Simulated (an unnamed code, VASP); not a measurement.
## SiC (Moissanite 6O SiC): VASP beside the unnamed code

Aim: how closely do two programs agree when they are given the same cell, functional and k mesh? The cell is taken from a series of runs on this material, whose earlier steps may have relaxed, scaled, displaced or heated it; both programs get it as it stands.

Program: the unnamed code. Level of theory: plane waves, with VASP 6.6.1 beside it; PBE. Results are calculated unless marked as measured.

### Step 1. The structure

Symmetry: P6_3mc, No. 186, hexagonal system. The conventional cell has a = 3.095 Å, b = 3.095 Å, c = 15.185 Å, α = 90.00°, β = 90.00°, γ = 120.00°. Si has 4 C at 1.89 to 1.90 Å nearest. Nearest to Si lie 4 C at 1.90 Å. Nearest to Si lie 4 C at 1.89 to 1.90 Å. Nearest to C lie 4 Si at 1.89 to 1.90 Å. C has 4 Si at 1.90 Å nearest. Nearest to C lie 4 Si at 1.89 to 1.90 Å. Farther neighbours are not listed.

### Step 2. VASP: relaxation of cell and atoms, PBE

The relaxed volume is the usual yardstick between codes: in a stiff, nearly cubic crystal its relative difference is about their pressure difference at one cell divided by the bulk modulus.

Lines of VASP's logs that name or quote its potential files are left out.

Input file INCAR:

```
SYSTEM = SiC
PREC = Accurate
ENCUT = 600
EDIFF = 1E-07
NELM = 120
ISMEAR = 0
SIGMA = 0.02
LREAL = .FALSE.
ALGO = Normal
GGA = PE
NBANDS = 36
LORBIT = 11
LWAVE = .FALSE.
LCHARG = .FALSE.
ISIF = 3
IBRION = 2
NSW = 80
EDIFFG = -0.005
LASPH = .TRUE.
GGA_COMPAT = .FALSE.
NELMIN = 4
EFERMI = MIDGAP
KPAR = 2
SYMPREC = 1E-04
```

Input file POSCAR:

```
SiC
1.0
    1.5474217142     -2.6801718856      0.0000000000
    1.5474217142      2.6801718856      0.0000000000
    0.0000000000      0.0000000000     15.1848132580
Si C
6 6
Direct
    0.1666371679      0.8333038345      0.8577299517
    0.8333038345      0.1666371679      0.3577299517
    0.4999705012      0.4999705012      0.5244684108
    0.4999705012      0.4999705012      0.0244684108
    0.8333038345      0.1666371679      0.6911956218
    0.1666371679      0.8333038345      0.1911956218
    0.4999705012      0.4999705012      0.6498327755
    0.4999705012      0.4999705012      0.1498327755
    0.1666371679      0.8333038345      0.9827156958
    0.8333038345      0.1666371679      0.4827156958
    0.8333038345      0.1666371679      0.8161975446
    0.1666371679      0.8333038345      0.3161975446
```

Input file KPOINTS:

```
Automatic mesh
0
Gamma
9 9 2
0 0 0
```

PAW data sets: Si and C (PBE family, release 64).

Command:

```console
$ mpirun -np 2 vasp_std
```

Numbers of over 12 decimals in the logs are rounded to 6 here.

The log of the run:

```text
[banner, memory and clock lines left out]
running    2 mpi-ranks, on    1 nodes
 distrk:  each k-point on    1 cores,    2 groups
 distr:  one band on    1 cores,    1 groups

 POSCAR found type information on POSCAR SiC
 POSCAR found :  2 types and      12 ions
 LDA part: xc-table for (Slater+PW92), standard interpolation
 POSCAR, INCAR and KPOINTS ok, starting setup
 FFT: planning ... GRIDC
 FFT: planning ... GRID_SOFT
 FFT: planning ... GRID
 WAVECAR not read
 WARNING: random wavefunctions but no delay for mixing, default for NELMDL
 entering main loop
       N       E                     dE             d eps       ncg     rms          rms(c)
DAV:   1     0.138917786631E+03    0.13892E+03   -0.23871E+04  1728   0.135E+03
DAV:   2    -0.885604334208E+02   -0.22748E+03   -0.21355E+03  2216   0.221E+02
DAV:   3    -0.101063053815E+03   -0.12503E+02   -0.12405E+02  2244   0.487E+01
DAV:   4    -0.101261046919E+03   -0.19799E+00   -0.19751E+00  2216   0.698E+00
DAV:   5    -0.101265330269E+03   -0.42833E-02   -0.42791E-02  2172   0.988E-01    0.212E+01
DAV:   6    -0.906536808404E+02    0.10612E+02   -0.31694E+01  2112   0.207E+01    0.942E+00
DAV:   7    -0.904287138143E+02    0.22497E+00   -0.30487E+00  2304   0.665E+00    0.406E+00
DAV:   8    -0.903844053838E+02    0.44308E-01   -0.18546E-01  2088   0.175E+00    0.127E+00
DAV:   9    -0.903800903404E+02    0.43150E-02   -0.27572E-02  2176   0.771E-01    0.182E-01
DAV:  10    -0.903807931777E+02   -0.70284E-03   -0.22675E-03  2168   0.203E-01    0.951E-02
DAV:  11    -0.903809423378E+02   -0.14916E-03   -0.33391E-04  2008   0.987E-02    0.190E-02
DAV:  12    -0.903809445305E+02   -0.21926E-05   -0.12491E-05  2236   0.171E-02    0.847E-03
DAV:  13    -0.903809461224E+02   -0.15919E-05   -0.17134E-06  2120   0.606E-03    0.240E-03
DAV:  14    -0.903809463784E+02   -0.25605E-06   -0.73842E-08  1480   0.175E-03    0.110E-03
DAV:  15    -0.903809466027E+02   -0.22431E-06   -0.11448E-07  1392   0.172E-03    0.598E-04
DAV:  16    -0.903809466380E+02   -0.35283E-07   -0.96548E-09  1216   0.719E-04
   1 F= -.90380947E+02 E0= -.90380947E+02  d E =-.903809E+02
 curvature:   0.00 expect dE= 0.000E+00 dE for cont linesearch  0.000E+00
 trial: gam= 0.00000 g(F)=  0.373E-04 g(S)=  0.139E-03 ort = 0.000E+00 (trialstep = 0.100E+01)
 search vector abs. value=  0.177E-03
 bond charge predicted
       N       E                     dE             d eps       ncg     rms          rms(c)
DAV:   1    -0.903810049633E+02   -0.58361E-04   -0.36333E-03  1928   0.324E-01    0.571E-02
DAV:   2    -0.903809641790E+02    0.40784E-04   -0.12370E-04  2184   0.533E-02    0.301E-02
DAV:   3    -0.903809549478E+02    0.92312E-05   -0.37455E-05  2192   0.258E-02    0.614E-03
DAV:   4    -0.903809542644E+02    0.68340E-06   -0.34909E-06  2144   0.795E-03    0.377E-03
DAV:   5    -0.903809545895E+02   -0.32507E-06   -0.50337E-07  2096   0.304E-03    0.234E-03
DAV:   6    -0.903809547035E+02   -0.11404E-06   -0.38279E-08  1160   0.972E-04    0.135E-03
DAV:   7    -0.903809549774E+02   -0.27394E-06   -0.20883E-08  1104   0.758E-04    0.272E-04
DAV:   8    -0.903809549719E+02    0.55516E-08   -0.53306E-09  1076   0.375E-04
   2 F= -.90380955E+02 E0= -.90380955E+02  d E =-.833385E-05
 trial-energy change:   -0.000008  1 .order   -0.000003   -0.000177    0.000171
 step:   0.5321(harm=  0.5073)  dis= 0.00023  next Energy=   -90.380994 (dE=-0.479E-04)
 bond charge predicted
       N       E                     dE             d eps       ncg     rms          rms(c)
DAV:   1    -0.903810102350E+02   -0.55258E-04   -0.79461E-04  1908   0.151E-01    0.267E-02
DAV:   2    -0.903809994177E+02    0.10817E-04   -0.26965E-05  2180   0.249E-02    0.141E-02
DAV:   3    -0.903809954340E+02    0.39837E-05   -0.82117E-06  2192   0.121E-02    0.287E-03
DAV:   4    -0.903809949873E+02    0.44668E-06   -0.76920E-07  2024   0.373E-03    0.177E-03
DAV:   5    -0.903809946255E+02    0.36180E-06   -0.99677E-08  1148   0.143E-03    0.957E-04
DAV:   6    -0.903809945466E+02    0.78937E-07   -0.19004E-08  1080   0.681E-04
   3 F= -.90380995E+02 E0= -.90380995E+02  d E =-.479086E-04
 curvature:  -0.25 expect dE=-0.892E-06 dE for cont linesearch -0.111E-06
 trial: gam= 0.06974 g(F)=  0.279E-05 g(S)=  0.736E-06 ort =-0.879E-05 (trialstep = 0.906E+00)
 search vector abs. value=  0.316E-05
 reached required accuracy - stopping structural energy minimisation
```

Hardware: 2 MPI ranks of Intel Xeon Platinum 8488C (Sapphire Rapids), shared host.

Parts of OUTCAR (step 2):

```text
ion  position               nearest neighbor table
   1  0.167  0.833  0.858-  11 1.89  11 1.89  11 1.89   9 1.90   5 3.10   5 3.10   5 3.10   4 3.10
                             4 3.10   4 3.10
   2  0.833  0.167  0.358-  12 1.89  12 1.89  12 1.89  10 1.90   6 3.10   6 3.10   6 3.10   3 3.10
                             3 3.10   3 3.10
   3  0.500  0.500  0.524-  10 1.90  10 1.90  10 1.90   7 1.90   5 3.10   5 3.10   5 3.10   2 3.10
                             2 3.10   2 3.10
   4  0.500  0.500  0.024-   9 1.90   9 1.90   9 1.90   8 1.90   6 3.10   6 3.10   6 3.10   1 3.10
                             1 3.10   1 3.10
   5  0.833  0.167  0.691-   7 1.89   7 1.89   7 1.89  11 1.90   1 3.10   1 3.10   1 3.10   3 3.10
                             3 3.10   3 3.10
   6  0.167  0.833  0.191-   8 1.89   8 1.89   8 1.89  12 1.90   2 3.10   2 3.10   2 3.10   4 3.10
                             4 3.10   4 3.10
   7  0.500  0.500  0.650-   5 1.89   5 1.89   5 1.89   3 1.90
   8  0.500  0.500  0.150-   6 1.89   6 1.89   6 1.89   4 1.90
   9  0.167  0.833  0.983-   4 1.90   4 1.90   4 1.90   1 1.90
  10  0.833  0.167  0.483-   3 1.90   3 1.90   3 1.90   2 1.90
  11  0.833  0.167  0.816-   1 1.89   1 1.89   1 1.89   5 1.90
  12  0.167  0.833  0.316-   2 1.89   2 1.89   2 1.89   6 1.90

  LATTYP: Found a hexagonal cell.
 ALAT       =     3.0948077966
 C/A-ratio  =     4.9065448506

 Subroutine GETGRP returns: Found 12 space group operations
 (whereof  1 operations were pure point group operations)

The static configuration has the point symmetry C_1 .
 The point group associated with its full space group is C_6v.

 Found     24 irreducible k-points:

   k-points           NKPTS =     24   k-points in BZ     NKDIM =     24   number of bands    NBANDS=     36

   dimension x,y,z NGX =    28 NGY =   28 NGZ =  126
   dimension x,y,z NGXF=    56 NGYF=   56 NGZF=  252

   ENCUT  =  600.0 eV  44.10 Ry    6.64 a.u.   6.18  6.18 30.33*2*pi/ulx,y,z

   NELECT =      48.0000    total number of electrons

 k-points in reciprocal lattice and weights: Automatic mesh
   0.00000000  0.00000000  0.00000000       0.006
   0.11111111  0.00000000  0.00000000       0.037
   0.22222222  0.00000000  0.00000000       0.037
   0.33333333  0.00000000  0.00000000       0.037
   0.44444444  0.00000000  0.00000000       0.037
   0.11111111  0.11111111  0.00000000       0.037
   0.22222222  0.11111111  0.00000000       0.074
   0.33333333  0.11111111  0.00000000       0.074
   0.44444444  0.11111111  0.00000000       0.037
[...]
0.33333333  0.22222222  0.50000000       0.074
   0.33333333  0.33333333  0.50000000       0.012

 average (electrostatic) potential at core
       1 -80.5558       2 -80.5558       3 -80.6027       4 -80.6027       5 -80.5397
       6 -80.5397       7 -44.9502       8 -44.9502       9 -45.0264      10 -45.0264
      11 -44.9661      12 -44.9661

 E-fermi :   9.0551

 k-point     1 :       0.0000    0.0000    0.0000
  band No.  band energies     occupation
    ...
     20       7.6976      2.00000
     21       7.6976      2.00000
     22       7.9631      2.00000
     23       7.9983      2.00000
     24       7.9983      2.00000
     25      13.0578      0.00000
     26      13.2298      0.00000
     27      13.6335      0.00000
     28      14.1437      0.00000
     29      14.1449      0.00000
    ...

 k-point     2 :       0.1111    0.0000    0.0000
  band No.  band energies     occupation
    ...
     20       7.2596      2.00000
     21       7.4479      2.00000
     22       7.5018      2.00000
     23       7.8276      2.00000
     24       7.9039      2.00000
     25      13.3035      0.00000
     26      13.5728      0.00000
     27      13.7054      0.00000
     28      14.2578      0.00000
     29      14.3895      0.00000
    ...

 k-point     3 :       0.2222    0.0000    0.0000
  band No.  band energies     occupation
    ...
     20       6.4152      2.00000
     21       6.9887      2.00000
     22       7.0206      2.00000
     23       7.4271      2.00000
     24       7.5708      2.00000
     25      11.9679      0.00000
     26      12.2647      0.00000
     27      12.5874      0.00000
     28      13.2411      0.00000
     29      13.8901      0.00000
    ...

  Total        0.0064523      0.0064522      0.0099952      0.0000000      0.0000000     -0.0000000
  in kB        0.0821328      0.0821303      0.1272301      0.0000000      0.0000000     -0.0000000
  external PRESSURE =       0.0971644 kB  Pullay stress =       0.0000000 kB

  energy-cutoff  :      600.00
  volume of cell :      125.87
      direct lattice vectors                 reciprocal lattice vectors
     1.547049235 -2.679526763 -0.000000000     0.323195919 -0.186600114  0.000000000
     1.547049235  2.679526763  0.000000000     0.323195919  0.186600114 -0.000000000
     0.000000000  0.000000000 15.181674215     0.000000000 -0.000000000  0.065868888

 POSITION                                       TOTAL-FORCE (eV/Angst)
 -----------------------------------------------------------------------------------
      1.54696      1.78635     13.02146        -0.000000     -0.000000     -0.000131
      1.54696     -1.78635      5.43063        -0.000000     -0.000000     -0.000131
      1.54696      0.00000      7.96254        -0.000000     -0.000000     -0.001329
      1.54696      0.00000      0.37170         0.000000     -0.000000     -0.001329
      1.54696     -1.78635     10.49366        -0.000000      0.000000      0.002519
      1.54696      1.78635      2.90283        -0.000000      0.000000      0.002519
      1.54696      0.00000      9.86546         0.000000      0.000000      0.003096
      1.54696      0.00000      2.27462         0.000000     -0.000000      0.003096
      1.54696      1.78635     14.91909         0.000000      0.000000     -0.003208
      1.54696     -1.78635      7.32825         0.000000     -0.000000     -0.003208
      1.54696     -1.78635     12.39144        -0.000000     -0.000000     -0.000948
      1.54696      1.78635      4.80060        -0.000000     -0.000000     -0.000948
 -----------------------------------------------------------------------------------
    total drift:                               -0.000000     -0.000000     -0.000150

  FREE ENERGIE OF THE ION-ELECTRON SYSTEM (eV)
  ---------------------------------------------------
  free  energy   TOTEN  =       -90.3809945466 eV

  energy  without entropy=      -90.3809945466  energy(sigma->0) =      -90.38099455

 reached required accuracy - stopping structural energy minimisation

 total charge
# of ion       s       p       d       tot
------------------------------------------
    1        0.706   0.962   0.000   1.668
    2        0.706   0.962   0.000   1.668
    3        0.706   0.960   0.000   1.666
    4        0.706   0.960   0.000   1.666
    5        0.707   0.959   0.000   1.665
    6        0.707   0.959   0.000   1.665
    7        0.835   1.697   0.000   2.532
    8        0.835   1.697   0.000   2.532
    9        0.834   1.696   0.000   2.530
   10        0.834   1.696   0.000   2.530
   11        0.834   1.697   0.000   2.531
   12        0.834   1.697   0.000   2.531
--------------------------------------------------
tot          9.246  15.942   0.000  25.187

[... 3 further parts left out ...]
```

CONTCAR:

```
SiC
   1.00000000000000
     1.5470492353571514   -2.6795267630303132   -0.0000000000000000
     1.5470492353571514    2.6795267630303132    0.0000000000000000
     0.0000000000000000    0.0000000000000000   15.1816742150070194
  Si              C
     6     6
Direct
     0.1666371678999994    0.8333038345000006    0.8577092667459020
     0.8333038345000006    0.1666371678999994    0.3577092667459019
     0.4999705011999964    0.4999705011999964    0.5244834594214542
     0.4999705011999964    0.4999705011999964    0.0244834594214542
     0.8333038345000006    0.1666371678999994    0.6912059756865464
     0.1666371678999994    0.8333038345000006    0.1912059756865464
     0.4999705011999964    0.4999705011999964    0.6498269185989141
     0.4999705011999964    0.4999705011999964    0.1498269185989140
     0.1666371678999994    0.8333038345000006    0.9827038780182771
     0.8333038345000006    0.1666371678999994    0.4827038780182771
     0.8333038345000006    0.1666371678999994    0.8162105017289101
     0.1666371678999994    0.8333038345000006    0.3162105017289101
```

The run keeps the 12 symmetry operations of its start, so it cannot find a distortion of lower symmetry.

### Step 3. The unnamed code: relaxation of cell and atoms, PBE

The unnamed code runs on its default PAW (the set named soft_2) files.

The same cell, functional, mesh and smearing now go to the unnamed code, which takes its cutoff from its data sets.

Input file input.yaml:

```yaml
crystal:
  lattice:
    - [1.5474217142, -2.6801718856, 0.0]
    - [1.5474217142, 2.6801718856, 0.0]
    - [0.0, 0.0, 15.184813258]
  atoms:
    - { symbol: Si, position: [0.1666764996, 0.8333235004, 0.8577299517] }
    - { symbol: Si, position: [0.8333235004, 0.1666764996, 0.3577299517] }
    - { symbol: Si, position: [0.4999849388, 0.5000150612, 0.5244684108] }
    - { symbol: Si, position: [0.5000150612, 0.4999849388, 0.0244684108] }
    - { symbol: Si, position: [0.8333488038, 0.1666511962, 0.6911956218] }
    - { symbol: Si, position: [0.1666511962, 0.8333488038, 0.1911956218] }
    - { symbol: C, position: [0.5000165483, 0.4999834517, 0.6498327755] }
    - { symbol: C, position: [0.4999834517, 0.5000165483, 0.1498327755] }
    - { symbol: C, position: [0.1666787241, 0.8333212759, 0.9827156958] }
    - { symbol: C, position: [0.8333212759, 0.1666787241, 0.4827156958] }
    - { symbol: C, position: [0.8333412835, 0.1666587165, 0.8161975446] }
    - { symbol: C, position: [0.1666587165, 0.8333412835, 0.3161975446] }
kpoints:
  mp_grid: { grid: [9, 9, 2] }
hamiltonian:
  xc: pbe
scf:
  occupations: { method: gaussian, width: 0.02 }
output:
  forces: true
  stress: true
  eigenvalues: true
relax:
  adjacent_minimum: "off"
  f_tol: 0.005
  max_steps: 80
  cell: { stress_tol: 0.05 }
```

Command:

```console
$ dft run input.yaml --threads 16 --pin off --max-ram 61440MiB --backend cuda --events-out ev --progress --plain --runs-dir out --max-vram 78GiB
```

The log of the run:

```text
Engine: dft, aarch64-unknown-linux-gnu
Pseudopotentials: kind: paw
Pseudopotential: Si, paw, valence charge 4, recommended cutoff 420 eV (normal), Si.paw
Pseudopotential: C, paw, valence charge 4, recommended cutoff 420 eV (normal), C.paw
Functional definition: PBE
  parameter kappa = 0.804
  parameter beta = 0.066725
  exchange = pbe_x(kappa = kappa, mu = beta*pi^2/3)
  correlation = pbe_c(beta = beta)
device memory: the entry about to start is reckoned to put 3.8 GiB on a device that reports 179.0 GiB free (of which the cap on the GPU budget leaves the run 78.0 GiB)
GPU FFT provider: cuFFT
GPU libraries: cuBLAS 13.8.1, cuFFT 12.4.0, cuSOLVER 12.3.2
[...]
Basis set: ecut = 420 eV, 2451 PW (Γ), exchange–correlation on 48×48×216 points (8 copies of the dense FFT grid, shifted against one another)
[...]
k-points: 50 of 162
[...]
SCF converged after 6 iterations
[...]
- { symbol: Si, position: [0.166669, 0.833331, 0.191214] }
    - { symbol: C, position: [0.500001, 0.499999, 0.649838] }
    - { symbol: C, position: [0.499999, 0.500001, 0.149838] }
    - { symbol: C, position: [0.166667, 0.833333, 0.982694] }
    - { symbol: C, position: [0.833333, 0.166667, 0.482694] }
    - { symbol: C, position: [0.833331, 0.166669, 0.816206] }
    - { symbol: C, position: [0.166669, 0.833331, 0.316206] }
```

The job ended after 2.5 s (1 × NVIDIA GB200 (shared by up to 2 runs) with 16 threads of Arm Neoverse V2, shared host; peak memory 1.1 GiB).

### Step 4. Differences

Known differences besides the potentials themselves: the cutoff is 420 eV in the unnamed code and 600 eV in VASP. Total energies have different zeros and are not compared.

The two programs side by side:

| quantity | unnamed code | VASP | difference |
| --- | --- | --- | --- |
| volume (Å³) | 125.97 | 125.87 | +0.08 % |
| edge a after relaxation, in the typed setting (Å) | 3.095 | 3.094 | +0.03 % |
| edge c after relaxation, in the typed setting (Å) | 15.186 | 15.182 | +0.03 % |

### Step 5. What came out

| Property | Result |
| --- | --- |
| difference in volume (relaxation of cell and atoms, PBE) | 0.082 % |

What this shows: The difference in volume is 0.082 % (relaxation of cell and atoms, PBE), within the 1.2 % picked in this series as the mark of a large difference, as far as the stopping tolerances let one tell. VASP runs on this material, other cells and data sets included, that failed, so that no pair exists: relaxation of cell and atoms, PBE (refused). How closely two codes agree says nothing of how well the functional describes the real material.

[Lines on the potential files, build, host, timing and source positions are cut from VASP's logs without a mark.]

[Logs are printed without paths, hosts, clocks, repeated set-up lines and the standing remarks that a program may print on its own settings, such as how far it seeks lower states.]

[Hosts, paths, dates, database ids (printed as entryN), source tags and the programs' standing remarks are cut or masked in the printed files.]

[VASP runs that did not converge can be left out without a line of their own.]
